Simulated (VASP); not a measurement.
CsO2, 3 atoms in the cell. The structure is tetragonal, space group I4/mmm (No. 139). Conventional cell: a = 4.035 Å, b = 4.035 Å, c = 6.624 Å, α = 90.00°, β = 90.00°, γ = 90.00°. Around Cs (site symmetry 4/mmm) lie 10 O at 2.77 to 2.90 Å. O (site symmetry 4mm) has 1 O at 1.07 Å as nearest neighbours. 

- Program: VASP 6.6.1
- Task: single point
- Functional: PBE
- Potentials or basis: VASP PAW PBE potentials, release 64 (Cs_sv, O)
- Cutoff: 520 eV
- k mesh: 4 × 4 × 4
- Occupations: gaussian, width 0.1 eV
- Spin: no spin polarisation
- Dipole correction: no
- Further INCAR settings: ALGO = Normal; EDIFF = 1e-07; NBANDS = 18

Potentials or basis: VASP PAW PBE potentials, release 64 (Cs_sv, O).

Launch:

```sh
$ cat potpaw_PBE.64/Cs_sv/POTCAR potpaw_PBE.64/O/POTCAR > POTCAR
$ mpirun -np 1 vasp_std > vasp.out
```

Hardware: 1 thread of Intel(R) Xeon(R) 6975P-C (Granite Rapids), on a shared host.

Problem. Estimate the wall time of this run.

Solution. Wall time 12 s on 1 thread of Intel(R) Xeon(R) 6975P-C (Granite Rapids) (shared host), peak memory 0.19 GiB. Counts: scf iterations 14, k points 13.
